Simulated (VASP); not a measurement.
# Gd2CCl2: the band gap up a ladder of functionals, part 2 of 3

How does the gap of Gd2CCl2 depend on the functional? The start is a cell from a database of measured crystal structures.

VASP 6.6.1, plane waves and PAW; the level of theory is named at each step.

So far, least gap on mesh and path (eV): step 8 (bands, level LDA, k 4×4×2) 0.748.

### Step 9. Bands with PBEsol, k 4×4×2

This step: PBEsol, spin-polarised from an antiferromagnetic start; plane waves and PAW (Gd, C, Cl) (VASP 6.6.1).

INCAR reads:

```
SYSTEM = Gd2CCl2
PREC = Accurate
ENCUT = 520
EDIFF = 1E-06
NELM = 150
ISMEAR = 0
SIGMA = 0.02
LREAL = .FALSE.
ALGO = Normal
GGA = PS
NBANDS = 44
ISPIN = 2
MAGMOM = 6.89 -6.89 0 0.02 -0.02
LASPH = .TRUE.
LMAXMIX = 6
AMIX = 0.2
BMIX = 1E-04
AMIX_MAG = 0.8
BMIX_MAG = 1E-04
LORBIT = 11
LWAVE = .FALSE.
LCHARG = .FALSE.
KPAR = 4
NCORE = 2
```

POSCAR reads:

```
Gd2CCl2
1.0
    3.7633000000      0.0000000000      0.0000000000
   -1.8816500000      3.2591134021      0.0000000000
    0.0000000000      0.0000000000      9.4593000000
Gd C Cl
2 1 2
Direct
    0.3333333333      0.6666666667      0.3547500000
    0.6666666667      0.3333333333      0.6452500000
    0.0000000000      0.0000000000      0.5000000000
    0.3333333333      0.6666666667      0.8343000000
    0.6666666667      0.3333333333      0.1657000000
```

KPOINTS reads:

```
Automatic mesh
0
Gamma
4 4 2
0 0 0
```

KPOINTS_OPT reads:

```
Line mode
16
Line-mode
Reciprocal
  0.00000000   0.00000000   0.00000000 GAMMA
  0.50000000   0.00000000   0.00000000 M

  0.50000000   0.00000000   0.00000000 M
  0.33333333   0.33333333   0.00000000 K

  0.33333333   0.33333333   0.00000000 K
  0.00000000   0.00000000   0.00000000 GAMMA

  0.00000000   0.00000000   0.00000000 GAMMA
  0.00000000   0.00000000   0.50000000 A

  0.00000000   0.00000000   0.50000000 A
  0.50000000   0.00000000   0.50000000 L

  0.50000000   0.00000000   0.50000000 L
  0.33333333   0.33333333   0.50000000 H

  0.33333333   0.33333333   0.50000000 H
  0.00000000   0.00000000   0.50000000 A

  0.50000000   0.00000000   0.50000000 L
  0.50000000   0.00000000   0.00000000 M

  0.33333333   0.33333333   0.00000000 K
  0.33333333   0.33333333   0.50000000 H
```

Potentials, in the order of the species: Gd, C and Cl (PBE family, release 64).

Started as:

```
$ mpirun -np 8 vasp_std
```

Run time: 2.4 min. Hardware: 8 MPI ranks of Intel Xeon 6975P-C (Granite Rapids), shared host; peak memory 2 GiB; 16 min of CPU time.

At this level the cell is under a tension of 2.8 GPa, so at these settings it is away from equilibrium.

Numbers from this step:

- SCF cycles: 26
- free energy (TOTEN): -45.12 eV
- Fermi energy: 2.367 eV
- pressure: -2.791 GPa
- least gap on mesh and path: 0.7668 eV
- least direct gap on mesh and path: 0.7806 eV

Spin up. The electronic bands at the labelled points (eV, zero at the valence-band top; v1 is the highest filled band, c1 the lowest empty one):

```csv
point,v4,v3,v2,v1,c1,c2,c3,c4
Γ,-2.66,-0.78,-0.09,-0.09,1.65,1.87,1.87,2.01
0.53 of the way,-2.74,-0.81,-0.61,-0.09,1.36,1.82,1.86,1.90
M,-2.84,-1.09,-0.17,-0.01,0.77,1.82,1.84,1.86
0.47 of the way,-3.03,-1.03,-0.42,-0.18,1.39,1.81,1.84,1.87
K,-3.11,-0.86,-0.76,-0.19,1.77,1.79,1.85,1.89
0.47 of the way,-2.81,-0.84,-0.58,-0.29,1.60,1.80,1.88,1.89
Γ,-2.66,-0.78,-0.09,-0.09,1.65,1.87,1.87,2.01
0.53 of the way,-2.63,-0.95,-0.10,-0.10,1.65,1.87,1.87,2.01
A,-2.61,-1.10,-0.10,-0.10,1.65,1.87,1.87,2.01
0.47 of the way,-2.70,-0.74,-0.58,-0.11,1.45,1.83,1.87,1.91
L,-2.90,-1.22,-0.19,0.00,0.85,1.82,1.84,1.85
0.47 of the way,-2.97,-1.11,-0.41,-0.19,1.44,1.81,1.84,1.86
H,-3.09,-0.87,-0.76,-0.19,1.78,1.79,1.85,1.88
0.47 of the way,-2.82,-0.80,-0.53,-0.29,1.57,1.81,1.88,1.89
A,-2.61,-1.10,-0.10,-0.10,1.65,1.87,1.87,2.01
jump to L,-2.90,-1.22,-0.19,0.00,0.85,1.82,1.84,1.85
0.47 of the way,-2.87,-1.16,-0.18,-0.01,0.81,1.82,1.84,1.86
M,-2.84,-1.09,-0.17,-0.01,0.77,1.82,1.84,1.86
jump to K,-3.11,-0.86,-0.76,-0.19,1.77,1.79,1.85,1.89
0.47 of the way,-3.10,-0.87,-0.76,-0.19,1.78,1.79,1.85,1.88
H,-3.09,-0.87,-0.76,-0.19,1.78,1.79,1.85,1.88
```

Of the projections kept (Gd, C, Cl), the largest for each band there; the rest of the weight can lie on other orbitals:

```
point       v4       v3      v2      v1       c1       c2       c3       c4
    Γ  Cl 0.70  Cl 0.44  C 0.44  C 0.44  Gd 0.99  Gd 1.00  Gd 1.00  Gd 0.97
    M  Cl 0.65   C 0.37  C 0.56  C 0.51  Gd 0.94  Gd 1.00  Gd 1.00  Gd 0.99
    K  Gd 0.65   C 0.47  C 0.49  C 0.57  Gd 1.00  Gd 0.99  Gd 0.99  Gd 1.00
    Γ  Cl 0.70  Cl 0.44  C 0.44  C 0.44  Gd 0.99  Gd 1.00  Gd 1.00  Gd 0.97
    A  Cl 0.75  Gd 0.37  C 0.44  C 0.44  Gd 1.00  Gd 1.00  Gd 1.00  Gd 0.98
    L  Cl 0.55   C 0.40  C 0.57  C 0.50  Gd 0.91  Gd 1.00  Gd 1.00  Gd 0.99
```

Spin down. Electronic bands along the path, in eV, zero at the valence-band top; v1 is the highest filled band, c1 the lowest empty one:

| point | v4 | v3 | v2 | v1 | c1 | c2 | c3 | c4 |
| --- | --- | --- | --- | --- | --- | --- | --- | --- |
| Γ | -2.66 | -0.78 | -0.09 | -0.09 | 1.65 | 1.87 | 1.87 | 2.01 |
| 0.53 of the way | -2.74 | -0.81 | -0.61 | -0.09 | 1.36 | 1.82 | 1.86 | 1.90 |
| M | -2.84 | -1.09 | -0.17 | -0.01 | 0.77 | 1.82 | 1.84 | 1.86 |
| 0.47 of the way | -3.03 | -1.03 | -0.42 | -0.18 | 1.39 | 1.81 | 1.84 | 1.87 |
| K | -3.11 | -0.86 | -0.76 | -0.19 | 1.77 | 1.79 | 1.85 | 1.89 |
| 0.47 of the way | -2.81 | -0.84 | -0.58 | -0.29 | 1.60 | 1.80 | 1.88 | 1.89 |
| Γ | -2.66 | -0.78 | -0.09 | -0.09 | 1.65 | 1.87 | 1.87 | 2.01 |
| 0.53 of the way | -2.63 | -0.95 | -0.10 | -0.10 | 1.65 | 1.87 | 1.87 | 2.01 |
| A | -2.61 | -1.10 | -0.10 | -0.10 | 1.65 | 1.87 | 1.87 | 2.01 |
| 0.47 of the way | -2.70 | -0.74 | -0.58 | -0.11 | 1.45 | 1.83 | 1.87 | 1.91 |
| L | -2.90 | -1.22 | -0.19 | 0.00 | 0.85 | 1.82 | 1.84 | 1.85 |
| 0.47 of the way | -2.97 | -1.11 | -0.41 | -0.19 | 1.44 | 1.81 | 1.84 | 1.86 |
| H | -3.09 | -0.87 | -0.76 | -0.19 | 1.78 | 1.79 | 1.85 | 1.88 |
| 0.47 of the way | -2.82 | -0.80 | -0.53 | -0.29 | 1.57 | 1.81 | 1.88 | 1.89 |
| A | -2.61 | -1.10 | -0.10 | -0.10 | 1.65 | 1.87 | 1.87 | 2.01 |
| jump to L | -2.90 | -1.22 | -0.19 | 0.00 | 0.85 | 1.82 | 1.84 | 1.85 |
| 0.47 of the way | -2.87 | -1.16 | -0.18 | -0.01 | 0.81 | 1.82 | 1.84 | 1.86 |
| M | -2.84 | -1.09 | -0.17 | -0.01 | 0.77 | 1.82 | 1.84 | 1.86 |
| jump to K | -3.11 | -0.86 | -0.76 | -0.19 | 1.77 | 1.79 | 1.85 | 1.89 |
| 0.47 of the way | -3.10 | -0.87 | -0.76 | -0.19 | 1.78 | 1.79 | 1.85 | 1.88 |
| H | -3.09 | -0.87 | -0.76 | -0.19 | 1.78 | 1.79 | 1.85 | 1.88 |

Of the projections kept (Gd, C, Cl), the largest for each band there; the rest of the weight can lie on other orbitals:

```csv
point,v4,v3,v2,v1,c1,c2,c3,c4
Γ,Cl 0.70,Cl 0.44,C 0.44,C 0.44,Gd 0.99,Gd 1.00,Gd 1.00,Gd 0.97
M,Cl 0.65,C 0.37,C 0.56,C 0.51,Gd 0.94,Gd 1.00,Gd 1.00,Gd 0.99
K,Gd 0.65,C 0.47,C 0.49,C 0.57,Gd 1.00,Gd 0.99,Gd 0.99,Gd 1.00
Γ,Cl 0.70,Cl 0.44,C 0.44,C 0.44,Gd 0.99,Gd 1.00,Gd 1.00,Gd 0.97
A,Cl 0.75,Gd 0.37,C 0.44,C 0.44,Gd 1.00,Gd 1.00,Gd 1.00,Gd 0.98
L,Cl 0.55,C 0.40,C 0.57,C 0.50,Gd 0.91,Gd 1.00,Gd 1.00,Gd 0.99
```

Force by atom:

| atom | x (eV/Å) | y (eV/Å) | z (eV/Å) | size |
| --- | --- | --- | --- | --- |
| Gd1 | 0.000 | 0.000 | -0.097 | 0.097 |
| Gd2 | 0.000 | 0.000 | 0.097 | 0.097 |
| C3 | 0.000 | 0.000 | 0.000 | 0.000 |
| Cl4 | 0.000 | 0.000 | -0.429 | 0.429 |
| Cl5 | 0.000 | 0.000 | 0.429 | 0.429 |

The gap is 0.77 eV, indirect. The direct gap lies only 0.014 eV higher. Against LDA that is +0.02 eV; the cost is about the same.

### Step 10. Bands with r2SCAN, k 4×4×2

This step: r2SCAN, spin-polarised from an antiferromagnetic start; plane waves and PAW (Gd, C, Cl) (VASP 6.6.1).

r2SCAN adds the kinetic-energy density, costs more than a GGA and is run with LASPH.

INCAR: that of step 9 with these lines changed.

```diff
@@ -9,3 +9,4 @@
 ALGO = Normal
-GGA = PS
+METAGGA = R2SCAN
+LASPH = .TRUE.
 NBANDS = 44
@@ -13,3 +14,2 @@
 MAGMOM = 6.89 -6.89 0 0.02 -0.02
-LASPH = .TRUE.
 LMAXMIX = 6
```

POSCAR is that of step 9.

KPOINTS is that of step 9.

KPOINTS_OPT is that of step 9.

Started as:

```
$ mpirun -np 8 vasp_std
```

The job ended after 5.6 min (8 MPI ranks; peak memory 2.1 GiB).

Spin up. Electronic bands along the path, in eV, zero at the valence-band top; v1 is the highest filled band, c1 the lowest empty one:

| point | v4 | v3 | v2 | v1 | c1 | c2 | c3 | c4 |
| --- | --- | --- | --- | --- | --- | --- | --- | --- |
| Γ | -2.96 | -0.81 | -0.09 | -0.09 | 2.66 | 2.91 | 2.91 | 3.12 |
| 0.53 of the way | -3.06 | -0.80 | -0.61 | -0.09 | 1.78 | 2.89 | 3.00 | 3.02 |
| M | -3.15 | -1.11 | -0.17 | -0.01 | 1.08 | 2.94 | 2.97 | 2.97 |
| 0.47 of the way | -3.39 | -1.04 | -0.39 | -0.18 | 1.80 | 2.95 | 2.96 | 2.98 |
| K | -3.48 | -0.85 | -0.75 | -0.19 | 2.82 | 2.85 | 2.89 | 3.03 |
| 0.47 of the way | -3.16 | -0.83 | -0.57 | -0.27 | 2.26 | 2.67 | 3.00 | 3.02 |
| Γ | -2.96 | -0.81 | -0.09 | -0.09 | 2.66 | 2.91 | 2.91 | 3.12 |
| 0.53 of the way | -2.92 | -0.96 | -0.10 | -0.10 | 2.67 | 2.91 | 2.91 | 3.12 |
| A | -2.90 | -1.10 | -0.10 | -0.10 | 2.67 | 2.91 | 2.91 | 3.13 |
| 0.47 of the way | -3.01 | -0.74 | -0.58 | -0.11 | 1.92 | 2.87 | 3.00 | 3.02 |
| L | -3.23 | -1.21 | -0.19 | 0.00 | 1.16 | 2.93 | 2.97 | 2.97 |
| 0.47 of the way | -3.30 | -1.11 | -0.39 | -0.19 | 1.88 | 2.95 | 2.96 | 2.97 |
| H | -3.46 | -0.86 | -0.74 | -0.19 | 2.84 | 2.86 | 2.90 | 3.02 |
| 0.47 of the way | -3.17 | -0.80 | -0.53 | -0.28 | 2.20 | 2.67 | 2.99 | 3.02 |
| A | -2.90 | -1.10 | -0.10 | -0.10 | 2.67 | 2.91 | 2.91 | 3.13 |
| jump to L | -3.23 | -1.21 | -0.19 | 0.00 | 1.16 | 2.93 | 2.97 | 2.97 |
| 0.47 of the way | -3.19 | -1.16 | -0.18 | -0.01 | 1.12 | 2.93 | 2.97 | 2.97 |
| M | -3.15 | -1.11 | -0.17 | -0.01 | 1.08 | 2.94 | 2.97 | 2.97 |
| jump to K | -3.48 | -0.85 | -0.75 | -0.19 | 2.82 | 2.85 | 2.89 | 3.03 |
| 0.47 of the way | -3.47 | -0.85 | -0.74 | -0.19 | 2.83 | 2.85 | 2.90 | 3.03 |
| H | -3.46 | -0.86 | -0.74 | -0.19 | 2.84 | 2.86 | 2.90 | 3.02 |

Of the projections kept (Gd, C, Cl), the largest for each band there; the rest of the weight can lie on other orbitals:

```
point       v4       v3      v2      v1       c1       c2       c3       c4
    Γ  Cl 0.82  Cl 0.42  C 0.48  C 0.48  Gd 0.99  Gd 1.00  Gd 1.00  Gd 0.98
    M  Cl 0.84   C 0.41  C 0.57  C 0.54  Gd 0.94  Gd 0.99  Gd 1.00  Gd 1.00
    K  Cl 0.76   C 0.50  C 0.51  C 0.59  Gd 0.99  Gd 0.98  Gd 0.98  Gd 1.00
    Γ  Cl 0.82  Cl 0.42  C 0.48  C 0.48  Gd 0.99  Gd 1.00  Gd 1.00  Gd 0.98
    A  Cl 0.86   C 0.36  C 0.48  C 0.48  Gd 0.99  Gd 1.00  Gd 1.00  Gd 0.98
    L  Cl 0.79   C 0.43  C 0.58  C 0.53  Gd 0.91  Gd 0.99  Gd 1.00  Gd 1.00
```

The gap is 1.08 eV, indirect. The direct gap lies only 0.014 eV higher. Against LDA that is +0.33 eV; this run took 2.2 times the core time.

### Step 11. Bands with TB-mBJ, k 4×4×2

This step: TB-mBJ, spin-polarised from an antiferromagnetic start; plane waves and PAW (Gd, C, Cl) (VASP 6.6.1).

TB-mBJ is a local potential fitted to gaps: it costs far less than a hybrid but gives no energy.

INCAR: that of step 10 with these lines changed.

```diff
@@ -9,3 +9,3 @@
 ALGO = Normal
-METAGGA = R2SCAN
+METAGGA = MBJ
 LASPH = .TRUE.
```

POSCAR is that of step 10.

KPOINTS is that of step 10.

KPOINTS_OPT is that of step 10.

Started as:

```
$ mpirun -np 8 vasp_std
```

Run time: 2.5 min. Hardware: 8 MPI ranks.

The run ended with an error.

VASP's message: “EDDAV: Call to ZHEGV failed. Returncode = 7 1 8”. No number of this run is used.

### Step 12. Bands with AM05, k 4×4×2

This step: AM05, spin-polarised from an antiferromagnetic start; plane waves and PAW (Gd, C, Cl) (VASP 6.6.1).

AM05 is built from the electron gas and the surface model, and does well on lattice constants.

INCAR: that of step 11 with these lines changed.

```diff
@@ -9,4 +9,3 @@
 ALGO = Normal
-METAGGA = MBJ
-LASPH = .TRUE.
+GGA = AM
 NBANDS = 44
@@ -14,2 +13,3 @@
 MAGMOM = 6.89 -6.89 0 0.02 -0.02
+LASPH = .TRUE.
 LMAXMIX = 6
```

POSCAR is that of step 11.

KPOINTS is that of step 11.

KPOINTS_OPT is that of step 11.

Started as:

```
$ mpirun -np 8 vasp_std
```

Wall time 1.7 min (8 MPI ranks); peak memory 2.1 GiB; 14 min of CPU time.

At this level the cell is under a tension of 2.2 GPa, so at these settings it is away from equilibrium.

Spin up. The electronic bands at the labelled points (eV, zero at the valence-band top; v1 is the highest filled band, c1 the lowest empty one):

```csv
point,v4,v3,v2,v1,c1,c2,c3,c4
Γ,-2.65,-0.78,-0.09,-0.09,1.60,1.81,1.81,1.95
0.53 of the way,-2.73,-0.80,-0.61,-0.09,1.36,1.77,1.80,1.84
M,-2.83,-1.09,-0.16,-0.01,0.79,1.76,1.78,1.80
0.47 of the way,-3.02,-1.03,-0.41,-0.17,1.38,1.75,1.79,1.81
K,-3.11,-0.86,-0.75,-0.18,1.72,1.73,1.79,1.82
0.47 of the way,-2.80,-0.83,-0.57,-0.28,1.56,1.75,1.82,1.83
Γ,-2.65,-0.78,-0.09,-0.09,1.60,1.81,1.81,1.95
0.53 of the way,-2.62,-0.94,-0.09,-0.09,1.60,1.81,1.81,1.95
A,-2.60,-1.08,-0.10,-0.10,1.60,1.81,1.81,1.95
0.47 of the way,-2.70,-0.73,-0.57,-0.11,1.44,1.78,1.81,1.86
L,-2.89,-1.21,-0.18,0.00,0.87,1.76,1.78,1.80
0.47 of the way,-2.96,-1.11,-0.41,-0.18,1.43,1.75,1.79,1.80
H,-3.08,-0.87,-0.75,-0.18,1.72,1.73,1.79,1.82
0.47 of the way,-2.82,-0.80,-0.53,-0.29,1.54,1.75,1.82,1.83
A,-2.60,-1.08,-0.10,-0.10,1.60,1.81,1.81,1.95
jump to L,-2.89,-1.21,-0.18,0.00,0.87,1.76,1.78,1.80
0.47 of the way,-2.86,-1.15,-0.17,-0.01,0.84,1.76,1.78,1.80
M,-2.83,-1.09,-0.16,-0.01,0.79,1.76,1.78,1.80
jump to K,-3.11,-0.86,-0.75,-0.18,1.72,1.73,1.79,1.82
0.47 of the way,-3.10,-0.86,-0.75,-0.18,1.72,1.73,1.79,1.82
H,-3.08,-0.87,-0.75,-0.18,1.72,1.73,1.79,1.82
```

Of the projections kept (Gd, C, Cl), the largest for each band there; the rest of the weight can lie on other orbitals:

| point | v4 | v3 | v2 | v1 | c1 | c2 | c3 | c4 |
| --- | --- | --- | --- | --- | --- | --- | --- | --- |
| Γ | Cl 0.70 | Cl 0.43 | C 0.44 | C 0.44 | Gd 1.00 | Gd 1.00 | Gd 1.00 | Gd 1.00 |
| M | Cl 0.67 | C 0.37 | C 0.56 | C 0.50 | Gd 0.94 | Gd 1.00 | Gd 1.00 | Gd 0.99 |
| K | Gd 0.63 | C 0.47 | C 0.49 | C 0.57 | Gd 1.00 | Gd 1.00 | Gd 1.00 | Gd 1.00 |
| Γ | Cl 0.70 | Cl 0.43 | C 0.44 | C 0.44 | Gd 1.00 | Gd 1.00 | Gd 1.00 | Gd 1.00 |
| A | Cl 0.75 | Gd 0.37 | C 0.44 | C 0.44 | Gd 1.00 | Gd 1.00 | Gd 1.00 | Gd 0.98 |
| L | Cl 0.57 | C 0.40 | C 0.57 | C 0.50 | Gd 0.91 | Gd 1.00 | Gd 1.00 | Gd 0.99 |

The gap is 0.79 eV, indirect. The direct gap lies only 0.013 eV higher. Against LDA that is +0.05 eV; this run took 0.67 times the core time.

### Step 13. Bands with SCAN, k 4×4×2

This step: SCAN, spin-polarised from an antiferromagnetic start; plane waves and PAW (Gd, C, Cl) (VASP 6.6.1).

SCAN adds the kinetic-energy density; it is numerically more delicate than r2SCAN.

INCAR: that of step 12 with these lines changed.

```diff
@@ -9,3 +9,4 @@
 ALGO = Normal
-GGA = AM
+METAGGA = SCAN
+LASPH = .TRUE.
 NBANDS = 44
@@ -13,3 +14,2 @@
 MAGMOM = 6.89 -6.89 0 0.02 -0.02
-LASPH = .TRUE.
 LMAXMIX = 6
```

POSCAR is that of step 12.

KPOINTS is that of step 12.

KPOINTS_OPT is that of step 12.

Started as:

```
$ mpirun -np 8 vasp_std
```

Elapsed: 9.2 min, on 8 MPI ranks; peak memory 2.1 GiB.

The electronic loop ended without reaching EDIFF, so its numbers are not used.

### Step 14. Starting orbitals for the hybrid

This step: PBEsol, spin-polarised from an antiferromagnetic start; plane waves and PAW (Gd, C, Cl) (VASP 6.6.1).

A hybrid converges badly from random orbitals, so a cheap semilocal run writes a WAVECAR on the same mesh first.

INCAR reads:

```
SYSTEM = Gd2CCl2
PREC = Accurate
ENCUT = 520
EDIFF = 1E-05
NELM = 150
ISMEAR = 0
SIGMA = 0.02
LREAL = .FALSE.
ALGO = Normal
GGA = PS
NBANDS = 35
ISPIN = 2
MAGMOM = 6.89 -6.89 0 0.02 -0.02
LASPH = .TRUE.
LMAXMIX = 6
AMIX = 0.2
BMIX = 1E-04
AMIX_MAG = 0.8
BMIX_MAG = 1E-04
LORBIT = 11
LWAVE = .TRUE.
LCHARG = .FALSE.
KPAR = 4
NCORE = 2
```

POSCAR is that of step 13.

KPOINTS is that of step 13.

Started as:

```
$ mpirun -np 8 vasp_std
```

Wall time 22 s (8 MPI ranks); peak memory 1.7 GiB.

At this level the cell is under a tension of 2.9 GPa, so at these settings it is away from equilibrium.

A gap read on the k-mesh alone can miss the band edges.

This step gave:

```yaml
scf_cycles: 28
bands: 35
free_energy_toten: -45.12 eV
fermi_energy: 2.332 eV
pressure: -2.862 GPa
gap_on_the_k_mesh: 0.7688 eV
least_direct_gap_on_the_k_mesh: 0.7827 eV
```

Force by atom:

| atom | x (eV/Å) | y (eV/Å) | z (eV/Å) | size |
| --- | --- | --- | --- | --- |
| Gd1 | 0.000 | 0.000 | -0.083 | 0.083 |
| Gd2 | 0.000 | 0.000 | 0.083 | 0.083 |
| C3 | 0.000 | 0.000 | 0.000 | 0.000 |
| Cl4 | 0.000 | 0.000 | -0.431 | 0.431 |
| Cl5 | 0.000 | 0.000 | 0.431 | 0.431 |

### Step 15. Bands with HSE06, k 4×4×2

This step: HSE06, spin-polarised from an antiferromagnetic start; plane waves and PAW (Gd, C, Cl) (VASP 6.6.1).

HSE06 mixes in a quarter of exact exchange at short range, at far higher cost; in semiconductors this cures much of the gap error, while metals seldom gain.

INCAR reads:

```
SYSTEM = Gd2CCl2
PREC = Accurate
ENCUT = 520
EDIFF = 1E-06
NELM = 100
ISMEAR = 0
SIGMA = 0.02
LREAL = .FALSE.
ALGO = Normal
LHFCALC = .TRUE.
AEXX = 0.25
GGA = PE
HFSCREEN = 0.2
LASPH = .TRUE.
NBANDS = 35
ISPIN = 2
MAGMOM = 6.89 -6.89 0 0.02 -0.02
LMAXMIX = 6
PRECFOCK = Fast
LORBIT = 11
LWAVE = .FALSE.
LCHARG = .FALSE.
KPAR = 4
```

POSCAR is that of step 14.

KPOINTS is that of step 14.

KPOINTS_OPT: that of step 13 with these lines changed.

```diff
@@ -1,3 +1,3 @@
 Line mode
-16
+6
 Line-mode
```

The WAVECAR or CHGCAR of an earlier step is read.

Started as:

```
$ mpirun -np 8 vasp_std
```

The job ended after 43 min (8 MPI ranks; peak memory 3.3 GiB; 5.7 h of CPU time).

The k-mesh is coarse for exact exchange; levels may shift by about 0.1 eV on a finer one.

Spin up. The electronic bands at the labelled points (eV, zero at the valence-band top; v1 is the highest filled band, c1 the lowest empty one):

```
          point     v4     v3     v2     v1    c1    c2    c3    c4
              Γ  -3.27  -0.90  -0.06  -0.06  3.83  3.83  4.00  4.65
0.60 of the way  -3.39  -0.98  -0.64  -0.07  2.14  4.66  5.15  5.19
              M  -3.47  -1.29  -0.23  -0.01  1.54  4.88  5.45  5.60
0.60 of the way  -3.77  -1.17  -0.60  -0.23  2.77  4.88  5.16  5.30
              K  -3.79  -1.01  -0.89  -0.22  4.08  4.29  4.35  5.51
0.40 of the way  -3.60  -1.03  -0.57  -0.35  3.03  3.52  5.34  5.39
              Γ  -3.27  -0.90  -0.06  -0.06  3.83  3.83  4.00  4.65
0.60 of the way  -3.21  -1.10  -0.07  -0.07  3.84  3.84  3.98  4.78
              A  -3.19  -1.22  -0.08  -0.08  3.84  3.84  3.98  4.82
0.40 of the way  -3.29  -0.88  -0.58  -0.11  2.72  4.26  4.52  5.12
              L  -3.55  -1.40  -0.25   0.00  1.63  4.80  5.38  5.60
0.40 of the way  -3.60  -1.32  -0.36  -0.24  2.27  5.00  5.15  5.47
              H  -3.81  -1.01  -0.89  -0.23  4.17  4.36  4.42  5.49
0.40 of the way  -3.58  -1.02  -0.54  -0.35  2.95  3.52  5.33  5.39
              A  -3.19  -1.22  -0.08  -0.08  3.84  3.84  3.98  4.82
      jump to L  -3.55  -1.40  -0.25   0.00  1.63  4.80  5.38  5.60
0.40 of the way  -3.51  -1.36  -0.24  -0.01  1.60  4.83  5.41  5.60
              M  -3.47  -1.29  -0.23  -0.01  1.54  4.88  5.45  5.60
      jump to K  -3.79  -1.01  -0.89  -0.22  4.08  4.29  4.35  5.51
0.60 of the way  -3.80  -1.01  -0.89  -0.23  4.14  4.34  4.39  5.50
              H  -3.81  -1.01  -0.89  -0.23  4.17  4.36  4.42  5.49
```

Of the projections kept (Gd, C, Cl), the largest for each band there; the rest of the weight can lie on other orbitals:

```
point       v4       v3      v2      v1       c1       c2       c3       c4
    Γ  Cl 0.93  Cl 0.45  C 0.51  C 0.51  Gd 0.99  Gd 0.99  Gd 0.93  Gd 0.79
    M  Cl 0.94   C 0.42  C 0.58  C 0.56  Gd 0.94  Gd 0.90  Gd 0.98  Gd 1.00
    K  Cl 0.93   C 0.50  C 0.52  C 0.60  Gd 0.86  Gd 0.82  Gd 0.84  Gd 0.96
    Γ  Cl 0.93  Cl 0.45  C 0.51  C 0.51  Gd 0.99  Gd 0.99  Gd 0.93  Gd 0.79
    A  Cl 0.94   C 0.38  C 0.52  C 0.52  Gd 0.99  Gd 0.99  Gd 0.93  Gd 0.87
    L  Cl 0.92   C 0.44  C 0.59  C 0.56  Gd 0.91  Gd 0.89  Gd 0.98  Gd 1.00
```

The gap is 1.54 eV, indirect. The direct gap lies only 0.015 eV higher. Against LDA that is +0.79 eV; this run took 17 times the core time, on fewer points of the path.

(Continued in part 3 of 3.)

[Lines on the potential files, build, host, timing and source positions are cut from VASP's logs without a mark.]

[Logs are printed without paths, hosts, clocks, repeated set-up lines and the standing remarks that a program may print on its own settings, such as how far it seeks lower states.]

[Hosts, paths, dates, database ids (printed as entryN), source tags and the programs' standing remarks are cut or masked in the printed files.]

[A measured line is paired with the nearest computed mode of its activity, which favours agreement.]

[In band tables of VASP the shares of atoms and orbitals are scaled to a sum of 1 inside the atoms' spheres.]
